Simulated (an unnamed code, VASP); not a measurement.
# Cross-check of SnSb (Stistaite) between VASP and the unnamed code

Wanted: the spread between two codes on one cell, functional and k mesh. The cell is taken from a series of runs on this material, whose earlier steps may have relaxed, scaled, displaced or heated it; both programs get it as it stands.

Calculated with the unnamed code; plane waves, with VASP 6.6.1 beside it; PBEsol with D3(BJ).

### Step 1. Set-up

Symmetry: Fm-3m, No. 225, cubic system. Conventional cell: a = 6.004 Å, b = 6.004 Å, c = 6.004 Å, α = 90.00°, β = 90.00°, γ = 90.00°. Nearest to Sn lie 6 Sb at 3.00 Å. Nearest to Sb lie 6 Sn at 3.00 Å. Farther neighbours are not listed. That group holds within 0.01 Å; judged at 0.001 Å it is R-3m (No. 166).

Coordinates:

```cif
data_structure
_symmetry_space_group_name_H-M 'P 1'
_symmetry_Int_Tables_number 1
_cell_length_a 4.2472
_cell_length_b 4.2472
_cell_length_c 4.2472
_cell_angle_alpha 59.949
_cell_angle_beta 59.949
_cell_angle_gamma 59.949
_cell_volume 54.11
loop_
_atom_site_label
_atom_site_type_symbol
_atom_site_fract_x
_atom_site_fract_y
_atom_site_fract_z
_atom_site_occupancy
Sn1 Sn 0.00000 0.00000 0.00000 1
Sb2 Sb 0.50000 0.50000 0.50000 1
```

### Step 2. VASP: relaxation of cell and atoms, PBEsol with D3(BJ)

The relaxed volume is the usual yardstick between codes: in a stiff, nearly cubic crystal its relative difference is about their pressure difference at one cell divided by the bulk modulus.

Lines of VASP's logs that name or quote its potential files are left out.

INCAR

```
SYSTEM = SnSb
PREC = Accurate
ENCUT = 500
EDIFF = 1E-07
NELM = 120
ISMEAR = 1
SIGMA = 0.15
LREAL = .FALSE.
ALGO = Normal
GGA = PS
IVDW = 12
NBANDS = 15
LORBIT = 11
LWAVE = .FALSE.
LCHARG = .FALSE.
ISIF = 3
IBRION = 2
NSW = 80
EDIFFG = -0.005
LASPH = .TRUE.
GGA_COMPAT = .FALSE.
NELMIN = 4
KPAR = 2
```

POSCAR

```
SnSb
1.0
    2.1219580000      1.2251130000      3.4691680000
   -2.1219580000      1.2251130000      3.4691680000
    0.0000000000     -2.4502260000      3.4691680000
Sn Sb
1 1
Direct
    0.0000000000      0.0000000000      0.0000000000
    0.4999999039      0.4999999039      0.4999999039
```

KPOINTS

```
Automatic mesh
0
Gamma
12 12 12
0 0 0
```

Potentials, in the order of the species: Sn_d and Sb (PBE family, release 64).

Launch:

```
mpirun -np 2 vasp_std
```

Numbers of over 12 decimals in the logs are rounded to 6 here.

Log:

```text
[banner, memory and clock lines left out]
running    2 mpi-ranks, on    1 nodes
 distrk:  each k-point on    1 cores,    2 groups
 distr:  one band on    1 cores,    1 groups

 POSCAR found type information on POSCAR SnSb
 POSCAR found :  2 types and       2 ions
|                                                                             |
|               ----> ADVICE to this user running VASP <----                  |
|                                                                             |
|     You enforced a specific xc type in the INCAR file but a different       |
|     [... a line on the potential file left out ...]
|     I HOPE YOU KNOW WHAT YOU ARE DOING!                                     |
|                                                                             |

 LDA part: xc-table for (Slater+PW92), standard interpolation
 POSCAR, INCAR and KPOINTS ok, starting setup
 FFT: planning ... GRIDC
 FFT: planning ... GRID_SOFT
 FFT: planning ... GRID
 WAVECAR not read
 entering main loop
       N       E                     dE             d eps       ncg     rms          rms(c)
DAV:   1     0.112602313192E+03    0.11260E+03   -0.86912E+03  5698   0.141E+03
DAV:   2    -0.306789617067E+00   -0.11291E+03   -0.11053E+03  6293   0.349E+02
DAV:   3    -0.866390983585E+01   -0.83571E+01   -0.82826E+01  7112   0.859E+01
DAV:   4    -0.886835936196E+01   -0.20445E+00   -0.20439E+00  6595   0.147E+01
DAV:   5    -0.887705835445E+01   -0.86990E-02   -0.86989E-02  8485   0.279E+00    0.290E+00
DAV:   6    -0.884764086198E+01    0.29417E-01   -0.51450E-02  7596   0.310E+00    0.168E+00
DAV:   7    -0.884247930911E+01    0.51616E-02   -0.17110E-02  7555   0.159E+00    0.422E-01
DAV:   8    -0.884189550390E+01    0.58381E-03   -0.21149E-03  7235   0.546E-01    0.636E-02
DAV:   9    -0.884190824214E+01   -0.12738E-04   -0.11953E-04  7350   0.102E-01    0.237E-02
DAV:  10    -0.884190927519E+01   -0.10330E-05   -0.10790E-05  7231   0.444E-02    0.465E-03
DAV:  11    -0.884190975925E+01   -0.48406E-06   -0.65830E-07  7636   0.829E-03    0.332E-03
DAV:  12    -0.884190944205E+01    0.31720E-06   -0.91609E-08  4830   0.453E-03    0.654E-04
DAV:  13    -0.884190953264E+01   -0.90583E-07   -0.17884E-08  4256   0.997E-04
   1 F= -.97332591E+01 E0= -.97329896E+01  d E =-.973326E+01
 curvature:   0.00 expect dE= 0.000E+00 dE for cont linesearch  0.000E+00
 trial: gam= 0.00000 g(F)=  0.112E-42 g(S)=  0.395E-04 ort = 0.000E+00 (trialstep = 0.100E+01)
 search vector abs. value=  0.395E-04
 bond charge predicted
       N       E                     dE             d eps       ncg     rms          rms(c)
DAV:   1    -0.884387035056E+01   -0.19609E-02   -0.94571E-03  7203   0.161E+00    0.114E-01
DAV:   2    -0.884352362934E+01    0.34672E-03   -0.58828E-04  7182   0.428E-01    0.514E-02
DAV:   3    -0.884343581562E+01    0.87814E-04   -0.23267E-04  7373   0.248E-01    0.729E-03
DAV:   4    -0.884343221372E+01    0.36019E-05   -0.90817E-06  6398   0.318E-02    0.347E-03
DAV:   5    -0.884343048993E+01    0.17238E-05   -0.59516E-07  8771   0.780E-03    0.117E-03
DAV:   6    -0.884343025447E+01    0.23546E-06   -0.10518E-07  4270   0.533E-03    0.409E-04
DAV:   7    -0.884343025866E+01   -0.41891E-08   -0.13147E-08  3871   0.131E-03
   2 F= -.97332651E+01 E0= -.97329883E+01  d E =-.594198E-05
 trial-energy change:   -0.000006  1 .order   -0.000007   -0.000040    0.000025
 step:   0.5828(harm=  0.6126)  dis= 0.00000  next Energy=    -9.733270 (dE=-0.112E-04)
 bond charge predicted
       N       E                     dE             d eps       ncg     rms          rms(c)
DAV:   1    -0.884287955899E+01    0.55070E-03   -0.16400E-03  7196   0.669E-01    0.478E-02
DAV:   2    -0.884281828049E+01    0.61278E-04   -0.10265E-04  7231   0.179E-01    0.214E-02
DAV:   3    -0.884280367853E+01    0.14602E-04   -0.40285E-05  7310   0.103E-01    0.306E-03
DAV:   4    -0.884280373694E+01   -0.58412E-07   -0.15776E-06  6356   0.132E-02    0.145E-03
DAV:   5    -0.884280391387E+01   -0.17693E-06   -0.77594E-08  4172   0.326E-03    0.420E-04
DAV:   6    -0.884280399690E+01   -0.83026E-07   -0.38725E-08  3654   0.296E-03
   3 F= -.97332704E+01 E0= -.97329966E+01  d E =-.112479E-04
 curvature:  -0.30 expect dE=-0.182E-06 dE for cont linesearch -0.126E-07
 trial: gam=-0.01717 g(F)=  0.433E-44 g(S)=  0.598E-06 ort = 0.128E-05 (trialstep = 0.917E+00)
 search vector abs. value=  0.566E-06
 reached required accuracy - stopping structural energy minimisation
```

From OUTCAR (step 2):

```text
ion  position               nearest neighbor table
   1  0.000  0.000  0.000-   2 3.00   2 3.00   2 3.00   2 3.00   2 3.00   2 3.00
   2  0.500  0.500  0.500-   1 3.00   1 3.00   1 3.00   1 3.00   1 3.00   1 3.00

  LATTYP: Found a trigonal (rhomboedric) cell.
 ALAT       =     4.2472031066
 COS(alpha) =     0.5007736467

 Subroutine GETGRP returns: Found 12 space group operations
 (whereof 12 operations were pure point group operations)

The static configuration has the point symmetry D_3d.

 Found    189 irreducible k-points:

   k-points           NKPTS =    189   k-points in BZ     NKDIM =    189   number of bands    NBANDS=     15

   dimension x,y,z NGX =    32 NGY =   32 NGZ =   32
   dimension x,y,z NGXF=    64 NGYF=   64 NGZF=   64

   ENCUT  =  500.0 eV  36.75 Ry    6.06 a.u.   7.74  7.74  7.74*2*pi/ulx,y,z

   NELECT =      19.0000    total number of electrons

 k-points in reciprocal lattice and weights: Automatic mesh
   0.00000000  0.00000000  0.00000000       0.001
   0.08333333 -0.00000000 -0.00000000       0.003
   0.16666667 -0.00000000 -0.00000000       0.003
   0.25000000 -0.00000000 -0.00000000       0.003
   0.33333333 -0.00000000 -0.00000000       0.003
   0.41666667 -0.00000000 -0.00000000       0.003
   0.50000000 -0.00000000 -0.00000000       0.002
   0.08333333  0.08333333 -0.00000000       0.003
   0.16666667  0.08333333 -0.00000000       0.007
[...]
-0.41666667  0.50000000  0.41666667       0.003
   0.50000000  0.50000000  0.50000000       0.001

 Edisp (eV)   -0.88983

 average (electrostatic) potential at core
       1 -98.8809       2 -84.3862

 E-fermi :   7.9400

 k-point     1 :       0.0000    0.0000    0.0000
  band No.  band energies     occupation
    ...
      6      -4.2776      2.00000
      7       5.9407      2.00000
      8       7.0695      2.00000
      9       7.0832      2.00000
     10       7.0832      2.00000
     11      12.6700      0.00000
     12      12.6700      0.00000
     13      12.6740      0.00000
     14      13.2836      0.00000
     15      13.2988      0.00000

 k-point     2 :       0.0833   -0.0000   -0.0000
  band No.  band energies     occupation
    ...
      6      -4.1940      2.00000
      7       5.0921      2.00000
      8       7.0806      2.00000
      9       7.0924      2.00000
     10       7.7372      2.06677
     11      12.2244      0.00000
     12      12.2267      0.00000
     13      12.3366      0.00000
     14      13.1387      0.00000
     15      13.4520      0.00000

 k-point     3 :       0.1667   -0.0000   -0.0000
  band No.  band energies     occupation
    ...
      5     -13.4553      2.00000
      6      -3.9443      2.00000
      7       3.7871      2.00000
      8       7.1192      2.00000
      9       7.1301      2.00000
     10       8.4453     -0.00002
     11      11.3546      0.00000
     12      11.3552      0.00000
     13      11.6721      0.00000
     14      13.2033      0.00000
    ...

 Edisp (eV)   -0.89047

  Total       0.00241     0.00241    -0.00363     0.00000    -0.00000     0.00000
  in kB       0.07120     0.07120    -0.10744     0.00000    -0.00000     0.00000
  external pressure =        0.01 kB  Pullay stress =        0.00 kB

  energy-cutoff  :      500.00
  volume of cell :       54.16
      direct lattice vectors                 reciprocal lattice vectors
     2.122712214  1.225548445  3.470091962     0.235547710  0.135993536  0.096058934
    -2.122712214  1.225548445  3.470091962    -0.235547710  0.135993536  0.096058934
     0.000000000 -2.451096891  3.470091962     0.000000000 -0.271987072  0.096058934

 POSITION                                       TOTAL-FORCE (eV/Angst)
 -----------------------------------------------------------------------------------
      0.00000      0.00000      0.00000         0.000000      0.000000     -0.000000
      0.00000      0.00000      5.20514         0.000000      0.000000      0.000000
 -----------------------------------------------------------------------------------
    total drift:                               -0.000000     -0.000000      0.000097

  FREE ENERGIE OF THE ION-ELECTRON SYSTEM (eV)
  ---------------------------------------------------
  free  energy   TOTEN  =        -9.7332703636 eV

  energy  without entropy=       -9.7324491476  energy(sigma->0) =       -9.73299662

 reached required accuracy - stopping structural energy minimisation

 total charge
# of ion       s       p       d       tot
------------------------------------------
    1        1.227   1.012  10.001  12.240
    2        1.183   1.231   0.035   2.449
--------------------------------------------------
tot          2.410   2.243  10.036  14.689

[... 3 further parts left out ...]
```

CONTCAR:

```
SnSb
   1.00000000000000
     2.1227122135109973    1.2255484453495993    3.4700919616556765
    -2.1227122135109973    1.2255484453495993    3.4700919616556765
     0.0000000000000000   -2.4510968906991986    3.4700919616556765
  Sn              Sb
     1     1
Direct
     0.0000000000000000    0.0000000000000000    0.0000000000000000
     0.4999999038999974    0.4999999038999974    0.4999999038999974
```

### Step 3. The unnamed code: relaxation of cell and atoms, PBEsol with D3(BJ)

The unnamed code runs on its default PAW (the set named soft_2) files.

The same cell, functional, mesh and smearing now go to the unnamed code, which takes its cutoff from its data sets.

input.yaml

```yaml
crystal:
  lattice:
    - [2.12195754, 1.225112757, 3.4691676111]
    - [-2.12195754, 1.225112757, 3.4691676111]
    - [0.0, -2.4502255139, 3.4691676111]
  atoms:
    - { symbol: Sn, position: [0.0, 0.0, 0.0] }
    - { symbol: Sb, position: [0.5, 0.5, 0.5] }
kpoints:
  mp_grid: { grid: [12, 12, 12] }
hamiltonian:
  xc: pbesol
  dispersion: d3bj
scf:
  occupations: { method: methfessel_paxton, width: 0.15 }
output:
  forces: true
  stress: true
  eigenvalues: true
relax:
  adjacent_minimum: "off"
  f_tol: 0.001
  max_steps: 60
  cell: { stress_tol: 0.01 }
```

Launch:

```
dft run input.yaml --threads 4 --pin off --max-ram 7168MiB --backend cpu --events-out ev --progress --plain --runs-dir out
```

Log:

```text
Engine: dft, x86_64-unknown-linux-gnu
Pseudopotentials: kind: paw
Pseudopotential: Sn, paw, valence charge 14, recommended cutoff 420 eV (normal), Sn.paw
Pseudopotential: Sb, paw, valence charge 15, recommended cutoff 420 eV (normal), Sb.paw
Functional definition: PBEsol
  exchange = pbesol_x
  correlation = pbesol_c
Crystal: 2 atoms, lattice volume = 54.111 Å³
Basis set: ecut = 420 eV, 1067 PW (Γ), exchange–correlation on 60×60×60 points (8 copies of the dense FFT grid, shifted against one another)
Bands: 19, of which v1, the nominal top of the filled ones, is band 15 counted from 1 (14 counted from 0)
Symmetry: 12 space group operations
Space group: R-3m (ITA 166), of the structure as read, at distance tolerance 3.8e-5 Å
k-points: 189 of 1728
Non-local potential: Sn, projectors of the file, l = 0: 2, l = 1: 2, l = 2: 2, l = 3: 2
Non-local potential: Sb, projectors of the file, l = 0: 2, l = 1: 2, l = 2: 2, l = 3: 2
PAW form: soft (Blöchl's): semilocal exchange-correlation on the pseudo side does not see the compensation charge
PAW frozen core: Sn, regenerated for the run's functional, and the local potential with it (the file was generated under x = pbe(κ = 0.804, μ = 0.219515), c = pbe(β = 0.066725))
PAW frozen core: Sb, regenerated for the run's functional, and the local potential with it (the file was generated under x = pbe(κ = 0.804, μ = 0.219515), c = pbe(β = 0.066725))
PAW one-centre angular grid: Sn, 590 points (default); XC on 64 Gauss nodes
PAW one-centre angular grid: Sb, 590 points (default); XC on 64 Gauss nodes
Initial density: superposition of atomic densities (neutral atoms: chi_scale 0, normalization atom), corrected by the library's trained network
Initial wavefunctions: pseudopotential atomic-orbital guess
Functional: x = pbesol(κ = 0.804, μ = 0.123457), c = pbesol(β = 0.046)
SCF iter   1: F=—  HF=-12358.786011 eV  |F-HF|=—  |Δ(HF+E_count)|=         —  Δρ=2.42e-3  dr2=2.57e-3  ethr=1.77e-3  ⟨swp⟩=5.7  Hψ=17687  notcnv=0
preconditioner: auto → Kerker (q_TF=auto, 2.459 Å⁻¹)  [metal: Δε(μ)=0.003 eV  Ē_g=17.808 eV  σ=0.150 eV  W_gap=0.02  n_scr=14 (ndim 8)  ℏωp=22.0 eV  f_vac=0.000  D(μ)=1.01/eV (n_scr^D=8)]
SCF iter   2: F=—  HF=-12358.783028 eV  |F-HF|=—  |Δ(HF+E_count)|=   2.98e-3  S|Δr|=    0.00e0  Δρ=1.62e-3  dr2=1.20e-3  ethr=8.85e-6  ⟨swp⟩=2.6  Hψ=7450  notcnv=0
SCF iter   3: F=—  HF=-12358.782697 eV  |F-HF|=—  |Δ(HF+E_count)|=   3.32e-4  S|Δr|=    0.00e0  Δρ=7.36e-4  dr2=1.55e-4  ethr=4.13e-6  ⟨swp⟩=2.0  Hψ=6296  notcnv=0
SCF iter   4: F=—  HF=-12358.782574 eV  |F-HF|=—  |Δ(HF+E_count)|=   1.23e-4  S|Δr|=    0.00e0  Δρ=1.81e-4  dr2=3.23e-5  ethr=5.35e-7  ⟨swp⟩=2.0  Hψ=6296  notcnv=0
SCF iter   5: F=—  HF=-12358.782573 eV  |F-HF|=—  |Δ(HF+E_count)|=   1.08e-6  S|Δr|=    0.00e0  Δρ=1.10e-4  dr2=8.18e-6  ethr=1.11e-7  ⟨swp⟩=1.0  Hψ=3554  notcnv=0
SCF iter   6: F=—  HF=-12358.782571 eV  |F-HF|=—  |Δ(HF+E_count)|=   1.95e-6  S|Δr|=    0.00e0  Δρ=1.52e-5  dr2=1.60e-7  ethr=2.82e-8  ⟨swp⟩=2.0  Hψ=5351  notcnv=0
SCF iter   7: F=-12358.782571 eV  HF=-12358.782571 eV  |F-HF|=6.19e-9  |Δ(HF+E_count)|=   4.14e-8  S|Δr|=    0.00e0  Δρ=5.65e-6  dr2=1.32e-8  ethr=3.45e-10  ⟨swp⟩=5.7  Hψ=15974  notcnv=0
SCF 1 converged in 7 iterations: F = -12358.782571 eV  dr2 = 1.32e-8
  greatest PAW one-centre occupation: 0.996 electrons in one spin orbital (limit 2), on the Sb atom at site 1 (counted from 0), in its partial waves of l = 2
relax step   1: F+E_penalty+E_count = -12358.78257117 eV  Δ(F+E_penalty+E_count) = +0.000e0 eV  max|allowed force component| = 3.418e-29 eV/Å  Δτ_max = 0.0000 Å  P = -0.003 GPa  Ω = 54.111 Å³  (7 SCF iters, dr2 threshold 1.00e-7 eV, accepted)
[...]
relax step   2: F+E_penalty+E_count = -12358.78257388 eV  Δ(F+E_penalty+E_count) = -2.708e-6 eV  max|allowed force component| = 1.010e-28 eV/Å  Δτ_max = 0.0000 Å  P = +0.003 GPa  Ω = 54.107 Å³  energy of the carried Pulay correction = +1.119e-6 eV  (4 SCF iters, dr2 threshold 6.97e-10 eV, accepted)
[...]
relax step   3: F+E_penalty+E_count = -12358.78257376 eV  Δ(F+E_penalty+E_count) = +1.212e-7 eV  max|allowed force component| = 1.893e-29 eV/Å  Δτ_max = 0.0000 Å  P = -0.003 GPa  Ω = 54.112 Å³  energy of the carried Pulay correction = -5.947e-8 eV  (6 SCF iters, accepted)
[...]
relax step   4: F+E_penalty+E_count = -12358.78256827 eV  Δ(F+E_penalty+E_count) = +5.493e-6 eV  max|allowed force component| = 4.207e-30 eV/Å  Δτ_max = 0.0000 Å  P = -0.003 GPa  Ω = 54.112 Å³  stress off target by 3.55e-3 GPa  SCF on the basis re-selected at this cell (its energy is not comparable with the rows above)  (6 SCF iters)
basis re-selected at this cell: Δ(F+E_penalty+E_count) = +5.493e-6 eV, ΔP = +0.000 GPa vs the last step (what re-selecting the basis moved, of the pressure what is left beyond the Pulay correction that the steps carried, after the strain that the cell walked since its last selection, with what the two solves' SCF thresholds leave and, on support functions, any second-order correction that the steps lacked; it is no m [...]
SCF converged after 6 iterations
Stability not checked: this state was not tested for a lower state beside it, because cold or Methfessel-Paxton smearing, or corrected tetrahedra, fill the levels in a way that the test cannot read (fill_not_monotonic; see scf.lower_state_search)
Free energy (F): -12358.782568 eV
Harris-Foulkes:  -12358.782568 eV  (|F-HF|=3.64e-12)
Internal energy: -12358.781842 eV  (E = F + TS)
E sigma→0 (E₀):  -12358.782387 eV
Entropy (-TS):   -0.000727 eV (-0.363 meV/atom)
Fermi energy:    10.895165 eV
--- Per-component energies (eV) ---
  E_band       = -231.306576
  E_kinetic    = 396.326279
  E_local      = -2367.834799  (includes V_loc(G=0)·N_el)
  E_nonlocal   = 334.192596
  E_hartree    = 1225.347978
  E_xc         = -517.684670
  E_vxc        = -194.831167  (∫ρ·V_xc dr)
  E_paw        = -8565.400699  (= ΣΔE_a)
  E_vpaw       = -849.855472  (= ΣTr[D̂ρ^β])
  E_aug_tail   = -0.000002  (compensation charges beyond the density's cutoff)
  E_ewald      = -2863.453604
  E_disp       = -0.891618  (pairwise vdW)
  E_core_change = 0.616697  (= ΣΔE_core)
  E_smearing   = -0.000727  (= −TS)
  E_closure    = 0.000000  (closes the sum)
  Σ components = -12358.782568   (vs F -12358.782568, Δ=0.00e0)
--- Forces (eV/Å), atoms counted from 1 ---
  atom   1  Sn     0.00000000     0.00000000     0.00000000
  atom   2  Sb     0.00000000     0.00000000     0.00000000
  max |Σ_I F_I| component: 8.41e-30 eV/Å
--- Stress (GPa, compression-positive) ---
       -0.003548       0.000000      -0.000000
        0.000000      -0.003548       0.000000
       -0.000000       0.000000      -0.002742
  P = ⅓ Tr σ = -0.0033 GPa (-0.033 kbar)
--- Band table (eV; the first three rows and the last of 189) ---
  k-point 0: bands = [... 11 lower, 8.8848, 10.0322, 10.0322, 10.0328, 15.6303, 15.6304, 15.6304, 16.2834]
  k-point 1: bands = [... 11 lower, 8.0382, 10.0417, 10.0422, 10.6867, 15.1873, 15.1874, 15.2975, 16.1157]
  k-point 2: bands = [... 11 lower, 6.7346, 10.0800, 10.0805, 11.3961, 14.3171, 14.3172, 14.6328, 16.1751]
  k-point 188: bands = [... 11 lower, 2.4775, 10.6812, 10.6812, 11.7426, 11.7426, 12.1815, 12.6517, 20.5529]
--- Relaxed structure (3 steps of the walk, 3 accepted, 1 SCFs on fresh bases) ---
  F+E_penalty+E_count = -12358.78256827 eV   max|allowed force component| = 4.207e-30 eV/Å   (the final SCF, on the basis selected at the relaxed cell)
  cell:  # Å, volume = 54.1117 Å³
    - [2.122815, 1.225608, 3.466382]
    - [-2.122815, 1.225608, 3.466382]
    - [0, -2.451216, 3.466382]
  atoms:
    - { symbol: Sn, position: [0, 0, 0] }
    - { symbol: Sb, position: [0.500000, 0.500000, 0.500000] }
```

It took 4.7 s on 4 threads of AMD EPYC 9R45 (Zen 5), shared host; peak memory 0.58 GiB.

### Step 4. Side by side

Known differences besides the potentials themselves: the data sets hold 29 valence electrons in the unnamed code (on its default PAW (the set named soft_2) files) and 19 in VASP; the cutoff is 420 eV in the unnamed code and 500 eV in VASP; the unnamed code makes its cores anew for this functional, VASP keeps those of its PBE data sets; the unnamed code adds a Pulay correction to the stress that steers its cell, VASP none. Total energies have different zeros and are not compared.

The two programs side by side:

```tsv
quantity	unnamed code	VASP	difference
volume (Å³)	54.11	54.16	-0.10 %
edge a after relaxation, in the typed setting (Å)	4.245	4.248	-0.07 %
```

### Step 5. Results

| Item | Value |
| --- | --- |
| difference in volume (relaxation of cell and atoms, PBEsol with D3(BJ)) | -0.097 % |

In words: The difference in volume is -0.097 % (relaxation of cell and atoms, PBEsol with D3(BJ)), within the 1.2 % picked in this series as the mark of a large difference, as far as the stopping tolerances let one tell. The data sets hold unlike numbers of valence electrons (29 in the unnamed code and 19 in VASP), so part of the differences may come from the potentials. 1 further pair of this series is not shown here. Such differences can come from data sets, numerical settings and the points named under the comparisons, not from the functional's error against experiment.

[Lines on the potential files, build, host, timing and source positions are cut from VASP's logs without a mark.]

[Logs are printed without paths, hosts, clocks, repeated set-up lines and the standing remarks that a program may print on its own settings, such as how far it seeks lower states.]

[Hosts, paths, dates, database ids (printed as entryN), source tags and the programs' standing remarks are cut or masked in the printed files.]

[VASP runs that did not converge can be left out without a line of their own.]
